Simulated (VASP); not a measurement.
# LaAl3Au (I4mm) in VASP: notebook

LaAl3Au is run at these levels: PBEsol; tasks: single point, relaxation of cell and atoms.

Everything below comes from runs of VASP 6.6.1. Logs are shortened: lines on timing, memory, paths and dates and some standing lists are left out, and cuts for length are marked.

### Step 1. The cell of the first run

The structure is tetragonal, space group I4mm (No. 107). The conventional cell has a = 4.347 Å, b = 4.347 Å, c = 10.820 Å, α = 90.00°, β = 90.00°, γ = 90.00°. Within 3.5 Å of Au (site symmetry 4mm) lie 5 Al at 2.48 to 2.54 Å and 4 La at 3.42 Å. La (site symmetry 4mm) has 13 Al at 3.23 to 4.43 Å and 5 Au at 3.42 to 3.91 Å and 4 La at 4.35 Å within 4.5 Å. Within 3.4 Å of Al (site symmetry 2mm) lie 2 Au at 2.54 Å and 6 Al at 2.70 to 3.07 Å and 2 La at 3.38 Å. Al (site symmetry 4mm) has 1 Au at 2.48 Å and 4 Al at 2.70 Å and 4 La at 3.23 Å within 3.3 Å.

### Step 2. Single point, PBEsol

File INCAR:

```
SYSTEM = LaAl3Au
ALGO = Fast
EDIFF = 1E-6
ENCUT = 520
GGA = PS
ISIF = 2
ISMEAR = -1
LASPH = .TRUE.
LCHARG = .FALSE.
LREAL = .FALSE.
LWAVE = .FALSE.
NBANDS = 24
NELM = 80
PREC = Accurate
SIGMA = 0.05
```

File KPOINTS:

```
k-points
0
G
  9 9 9
  0 0 0
```

File POSCAR:

```
LaAl3Au
1.0
   -2.1736372164      2.1736372164      5.4100342709
    2.1736372164     -2.1736372164      5.4100342709
    2.1736372164      2.1736372164     -5.4100342709
Au La Al
1 1 3
Direct
    0.6280407954      0.6280407954      0.0000000000
    0.9894568356      0.9894568356      0.0000000000
    0.7499952593      0.2499952593      0.5000000000
    0.2499952593      0.7499952593      0.5000000000
    0.3985108504      0.3985108504      0.0000000000
```

Potentials or basis: VASP PAW PBE potentials, release 64 (Au, La, Al).

On the command line:

```
cat potpaw_PBE.64/Au/POTCAR potpaw_PBE.64/La/POTCAR potpaw_PBE.64/Al/POTCAR > POTCAR
mpirun -np 1 vasp_std > vasp.out
```

OUTCAR:

```text
SYSTEM = LaAl3Au
   EDIFF = 1E-6
   ENCUT = 520
   GGA = PS
   ISIF = 2
   ISMEAR = -1
   LASPH = .TRUE.
   LREAL = .FALSE.
   NELM = 80
   PREC = Accurate

 ion  position               nearest neighbor table
   1  0.628  0.628  0.000-   5 2.48   3 2.54   4 2.54   3 2.54   4 2.54   2 3.42   2 3.42   2 3.42
                             2 3.42
   2  0.989  0.989  0.000-   5 3.23   5 3.23   5 3.23   5 3.23   4 3.38   3 3.38   4 3.38   3 3.38
                             1 3.42   1 3.42   1 3.42   1 3.42
   3  0.750  0.250  0.500-   1 2.54   1 2.54   5 2.70   5 2.70   4 3.07   4 3.07   4 3.07   4 3.07
                             2 3.38   2 3.38
   4  0.250  0.750  0.500-   1 2.54   1 2.54   5 2.70   5 2.70   3 3.07   3 3.07   3 3.07   3 3.07
                             2 3.38   2 3.38
   5  0.399  0.399  0.000-   1 2.48   3 2.70   4 2.70   4 2.70   3 2.70   2 3.23   2 3.23   2 3.23
                             2 3.23

  LATTYP: Found a body centered tetragonal cell.
 ALAT       =     4.3472744328
 C/A-ratio  =     2.4889315614

  Lattice vectors:

 A1 = (  -2.1736372164,   2.1736372164,   5.4100342709)
 A2 = (   2.1736372164,  -2.1736372164,   5.4100342709)
 A3 = (   2.1736372164,   2.1736372164,  -5.4100342709)

Analysis of symmetry for initial positions (statically):
=====================================================================
 Subroutine PRICEL returns:
 Original cell was already a primitive cell.

 Routine SETGRP: Setting up the symmetry group for a
 body centered tetragonal supercell.

 Subroutine GETGRP returns: Found  8 space group operations
 (whereof  8 operations were pure point group operations)
 out of a pool of 16 trial point group operations.

The static configuration has the point symmetry C_4v.

Analysis of symmetry for dynamics (positions and initial velocities):
=====================================================================
 Subroutine PRICEL returns:
 Original cell was already a primitive cell.

 Routine SETGRP: Setting up the symmetry group for a
 body centered tetragonal supercell.

 Subroutine GETGRP returns: Found  8 space group operations
 (whereof  8 operations were pure point group operations)
 out of a pool of 16 trial point group operations.

The dynamic configuration has the point symmetry C_4v.

 Subroutine INISYM returns: Found  8 space group operations
 (whereof  8 operations are pure point group operations),
 and found     1 'primitive' translations

----------------------------------------------------------------------------------------

                                     Primitive cell

  volume of cell :     102.2431

  direct lattice vectors                    reciprocal lattice vectors
    -2.173637216  2.173637216  5.410034271     0.000000000  0.230029186  0.092420856
     2.173637216 -2.173637216  5.410034271     0.230029186  0.000000000  0.092420856
     2.173637216  2.173637216 -5.410034271     0.230029186  0.230029186  0.000000000

  length of vectors
     6.222368384  6.222368384  6.222368384     0.247901273  0.247901273  0.325310395

  position of ions in fractional coordinates (direct lattice)
     0.628040795  0.628040795  0.000000000
     0.989456836  0.989456836  0.000000000
     0.749995259  0.249995259  0.500000000
     0.249995259  0.749995259  0.500000000
     0.398510850  0.398510850  0.000000000

  ion indices of the primitive-cell ions
   primitive index   ion index
                 1           1
                 2           2
                 3           3
                 4           4
                 5           5

----------------------------------------------------------------------------------------

 KPOINTS: k-points

Automatic generation of k-mesh.
 Grid dimensions read from file:
 generate k-points for:    9    9    9

 Generating k-lattice:

  Cartesian coordinates                     Fractional coordinates (reciprocal lattice)
     0.000000000  0.025558798  0.010268984     0.111111111 -0.000000000  0.000000000
     0.025558798  0.000000000  0.010268984    -0.000000000  0.111111111  0.000000000
     0.025558798  0.025558798  0.000000000     0.000000000  0.000000000  0.111111111

  Length of vectors
     0.027544586  0.027544586  0.036145599

  Shift w.r.t. Gamma in fractional coordinates (k-lattice)
     0.000000000  0.000000000  0.000000000

 Subroutine IBZKPT returns following result:
 ===========================================

 Found     75 irreducible k-points:

 Following reciprocal coordinates:
            Coordinates               Weight
  0.000000  0.000000  0.000000      1.000000
  0.111111  0.000000 -0.000000      8.000000
  0.222222 -0.000000  0.000000      8.000000
  0.333333  0.000000 -0.000000      8.000000
  0.444444 -0.000000  0.000000      8.000000
  0.111111  0.111111 -0.000000      8.000000
[... 16 lines left out ...]
 -0.333333  0.333333  0.000000      4.000000
  0.444444  0.444444  0.000000      8.000000
 [... further k-points ...]
   k-points           NKPTS =     75   k-points in BZ     NKDIM =     75   number of bands    NBANDS=     24
   number of dos      NEDOS =    301   number of ions     NIONS =      5
   total plane-waves  NPLWV = 110592
   dimension x,y,z NGX =    48 NGY =   48 NGZ =   48
   dimension x,y,z NGXF=    96 NGYF=   96 NGZF=   96
   ions per type =               1   1   3
   NGX,Y,Z   is equivalent  to a cutoff of  12.82, 12.82, 12.82 a.u.
   NGXF,Y,Z  is equivalent  to a cutoff of  25.65, 25.65, 25.65 a.u.
 SYSTEM =  LaAl3Au
   PREC   = accura    normal or accurate (medium, high low for compatibility)
   ISTART =      0    job   : 0-new  1-cont  2-samecut
   ICHARG =      2    charge: 1-file 2-atom 10-const
   ISPIN  =      1    spin polarized calculation?
   LNONCOLLINEAR =      F non collinear calculations
   LSORBIT =      F    spin-orbit coupling
   LASPH  =      T    aspherical Exc in radial PAW
   ENCUT  =  520.0 eV  38.22 Ry    6.18 a.u.  11.57 11.57 11.57*2*pi/ulx,y,z
   NELM   =     80;   NELMIN=  2; NELMDL= -5     # of ELM steps
   EDIFF  = 0.1E-05   stopping-criterion for ELM
   LREAL  =      F    real-space projection
   EDIFFG = 0.1E-04   stopping-criterion for IOM
   NSW    =      0    number of steps for IOM
   IBRION =     -1    ionic relax: 0-MD 1-quasi-New 2-CG
   NFREE  =      0    steps in history (QN), initial steepest desc. (CG)
   ISIF   =      2    stress and relaxation
   ISYM   =      2    0-nonsym 1-usesym 2-fastsym
   POTIM  = 0.5000    time-step for ionic-motion
   TEBEG  =    0.0;   TEEND  =   0.0 temperature during run
   PSTRESS=    0.0 pullay stress
   NELECT =      31.0000    total number of electrons
   NUPDOWN=      -1.0000    fix difference up-down
   EMIN   =  10.00;   EMAX   =-10.00  energy-range for DOS
   EFERMI =   0.00;   METHOD = LEGACY
   ISMEAR =    -1;   SIGMA  =   0.05  broadening in eV -4-tet -1-fermi 0-gaus
   EFERMI_NEDOS =   21; number of points for ismear=-14 and -15
   IALGO  =     68    algorithm
   IMIX   =      4    mixing-type and parameters
     AMIX     =   0.40;   BMIX     =  1.00
     AMIX_MAG =   1.60;   BMIX_MAG =  1.00
  volume/ion in A,a.u.               =      20.45       137.99
  Fermi-wavevector in a.u.,A,eV,Ry     =   1.099809  2.078338 16.457339  1.209580
  Thomas-Fermi vector in A             =   2.236210
   LORBIT       =      0    0 simple, 1 ext, 2 COOP (PROOUT), +10 PAW based schemes
   GGA     = PS    functional components
   LHFCALC =     F    Hartree Fock is set to
   AEXX    =    0.0000 exact exchange contribution
   IVDW    =     0    specifies the selected vdW correction
   LEPSILON=     F    determine dielectric tensor
   LRPA    =     F    only Hartree local field effects (RPA)
 non-spin polarized calculation
 RMM-DIIS sequential band-by-band and
  energy-cutoff  :      520.00
  volume of cell :      102.24
 maximum number of plane-waves:      2782
   NGX = 23   NGY = 23   NGZ = 23

 number of electron      30.9999999 magnetization

 Free energy of the ion-electron system (eV)
  ---------------------------------------------------
  ext. energy  EPLUGINS =         0.00000000
  ---------------------------------------------------
  free energy    TOTEN  =       -24.89634157 eV

  energy without entropy =      -24.88723418  energy(sigma->0) =      -24.89178787

 E-fermi :   8.0492     XC(G=0): -10.5277

 val. band max:        8.0272674032   @ k =  -0.2222   0.4444   0.1111
 cond. band min:       8.0811468053   @ k =   0.3333   0.1111  -0.0000
 fundamental gap:      0.0538794021
 Fermi energy:         8.0492279437

 k-point     1 :       0.0000    0.0000    0.0000
  band No.  band energies     occupation
      1     -24.4033      2.00000
      2      -8.2635      2.00000
      3      -8.0529      2.00000
      4      -8.0529      2.00000
      5      -1.2911      2.00000
      6       1.9417      2.00000
[... 16 lines left out ...]
     23      10.5214      0.00000
     24      10.7695      0.00000

 k-point     2 :       0.1111    0.0000   -0.0000
  band No.  band energies     occupation
      1     -24.4018      2.00000
      2      -8.2604      2.00000
      3      -8.0882      2.00000
      4      -8.0501      2.00000
      5      -1.1582      2.00000
      6       1.9353      2.00000
[... 16 lines left out ...]
     23      10.5173      0.00000
     24      10.6890      0.00000

 k-point     3 :       0.2222   -0.0000    0.0000
  band No.  band energies     occupation
      1     -24.3980      2.00000
      2      -8.2529      2.00000
      3      -8.1745      2.00000
      4      -8.0430      2.00000
      5      -0.7841      2.00000
      6       1.7885      2.00000
[... 16 lines left out ...]
     23      10.5248      0.00000
     24      10.5686      0.00000
[... 514 lines left out ...]
 k-point    23 :      -0.3333    0.3333    0.0000
  band No.  band energies     occupation
      1     -24.3848      2.00000
      2      -8.2427      2.00000
      3      -8.2184      2.00000
      4      -8.2118      2.00000
      5       0.3112      2.00000
      6       1.7107      2.00000
[... 16 lines left out ...]
     23      10.4036      0.00000
     24      11.0254      0.00000

 k-point    24 :       0.4444    0.4444    0.0000
  band No.  band energies     occupation
      1     -24.3796      2.00000
      2      -8.2711      2.00000
      3      -8.2679      2.00000
      4      -8.2059      2.00000
      5       1.2477      2.00000
      6       1.4628      2.00000
[... 16 lines left out ...]
     23      10.4149      0.00000
     24      10.7598      0.00000

 [... further k-points ...]
[... 5 lines left out ...]
  --------------------------------------------------------------------------------------
  -------------------------------------------------------------------------------------
  Total       -0.0874424     -0.0874424     -0.0699764      0.0000000      0.0000000      0.0000000
  in kB       -1.3702452     -1.3702452     -1.0965488      0.0000000      0.0000000      0.0000000
  external PRESSURE =      -1.2790131 kB  Pullay stress =       0.0000000 kB

 VOLUME and BASIS-vectors are now :
 -----------------------------------------------------------------------------
  energy-cutoff  :      520.00
  volume of cell :      102.24
      direct lattice vectors                 reciprocal lattice vectors
    -2.173637216  2.173637216  5.410034271     0.000000000  0.230029186  0.092420856
     2.173637216 -2.173637216  5.410034271     0.230029186  0.000000000  0.092420856
     2.173637216  2.173637216 -5.410034271     0.230029186  0.230029186  0.000000000

 POSITION                                       TOTAL-FORCE (eV/Angst)
 -----------------------------------------------------------------------------------
      0.00000      0.00000      6.79544        -0.000000     -0.000000     -0.000777
      0.00000      0.00000     10.70599        -0.000000     -0.000000      0.008454
      0.00000      2.17364      2.70497        -0.000000      0.000000     -0.013005
      2.17364      0.00000      2.70497         0.000000     -0.000000     -0.013005
      0.00000      0.00000      4.31191        -0.000000     -0.000000      0.018332
 -----------------------------------------------------------------------------------
    total drift:                               -0.000000     -0.000000     -0.006809

  FREE ENERGIE OF THE ION-ELECTRON SYSTEM (eV)
  ---------------------------------------------------
  free  energy   TOTEN  =       -24.8963415676 eV

  energy  without entropy=      -24.8872341759  energy(sigma->0) =      -24.89178787
```

Run time: 31 min. Hardware: 1 thread of Oxide Virtual Turin-like, shared host; peak memory 0.46 GiB.

Results:

- Free energy: -24.8963 eV
- Pressure: -0.1 GPa
- Largest force: 0.018 eV/Å
- Band gap on the k mesh: zero (an odd number of electrons rules out a gap without spin polarisation)

Forces on the atoms (eV/Å):
```
Au   0.000  0.000 -0.001
La   0.000  0.000  0.008
Al   0.000  0.000 -0.013
Al   0.000  0.000 -0.013
Al   0.000  0.000  0.018
```

Caveat: the PAW data sets were made with another functional, which shifts forces and pressure a little; spin-orbit coupling is left out, which moves the levels of the heavy elements.

### Step 3. Single point, PBEsol

This run uses another cell than the first one, of 20.79 Å³/atom.

File INCAR:

```
SYSTEM = LaAl3Au
PREC = Accurate
ENCUT = 520
EDIFF = 1E-6
ISMEAR = -1
SIGMA = 0.05
LREAL = .FALSE.
LASPH = .TRUE.
NELM = 60
ALGO = Fast
ISIF = 2
LWAVE = .FALSE.
LCHARG = .FALSE.
GGA = PS
NBANDS = 24
```

File KPOINTS:

```
Automatic mesh
0
G
  9 9 9
  0 0 0
```

File POSCAR:

```
LaAl3Au
1.0
   -2.1814526500      2.1814526500      5.4609697600
    2.1814526500     -2.1814526500      5.4609697600
    2.1814526500      2.1814526500     -5.4609697600
Au La Al
1 1 3
Direct
    0.6280220700      0.6280220700      0.0000000000
    0.9890819000      0.9890819000      0.0000000000
    0.7502726200      0.2502726200      0.5000000000
    0.2502726200      0.7502726200      0.5000000000
    0.3983497900      0.3983497900      0.0000000000
```

Potentials or basis: VASP PAW PBE potentials, release 64 (Au, La, Al).

On the command line:

```
cat potpaw_PBE.64/Au/POTCAR potpaw_PBE.64/La/POTCAR potpaw_PBE.64/Al/POTCAR > POTCAR
mpirun -np 1 vasp_std > vasp.out
```

Run time: 29 min. Hardware: 1 thread of Oxide Virtual Turin-like, shared host; peak memory 0.46 GiB.

Results (log left out):

- Free energy: -24.8865 eV
- Pressure: -1.6 GPa
- Largest force: 0.103 eV/Å
- Band gap on the k mesh: zero (an odd number of electrons rules out a gap without spin polarisation)

Forces in eV/Å, atoms in the order of the input:
```
Au   0.000  0.000 -0.026
La   0.000  0.000  0.031
Al   0.000  0.000 -0.054
Al   0.000  0.000 -0.054
Al   0.000  0.000  0.103
```

Stress tensor (GPa, compression positive):
```
-1.41  0.00  0.00
 0.00 -1.41  0.00
 0.00  0.00 -1.95
```

Levels at points of the mesh, in eV from the Fermi level:
```tsv
k point	band 13	band 14	band 15	band 16	band 17	band 18
(0.00, 0.00, 0.00)	-1.47	-1.47	-1.33	1.23	1.23	1.35
```

Caveat: the PAW data sets were made with another functional, which shifts forces and pressure a little; spin-orbit coupling is left out, which moves the levels of the heavy elements.

[end of part 1 of 2]

The gap in the log of VASP goes by the Fermi energy; the results here count the filled bands.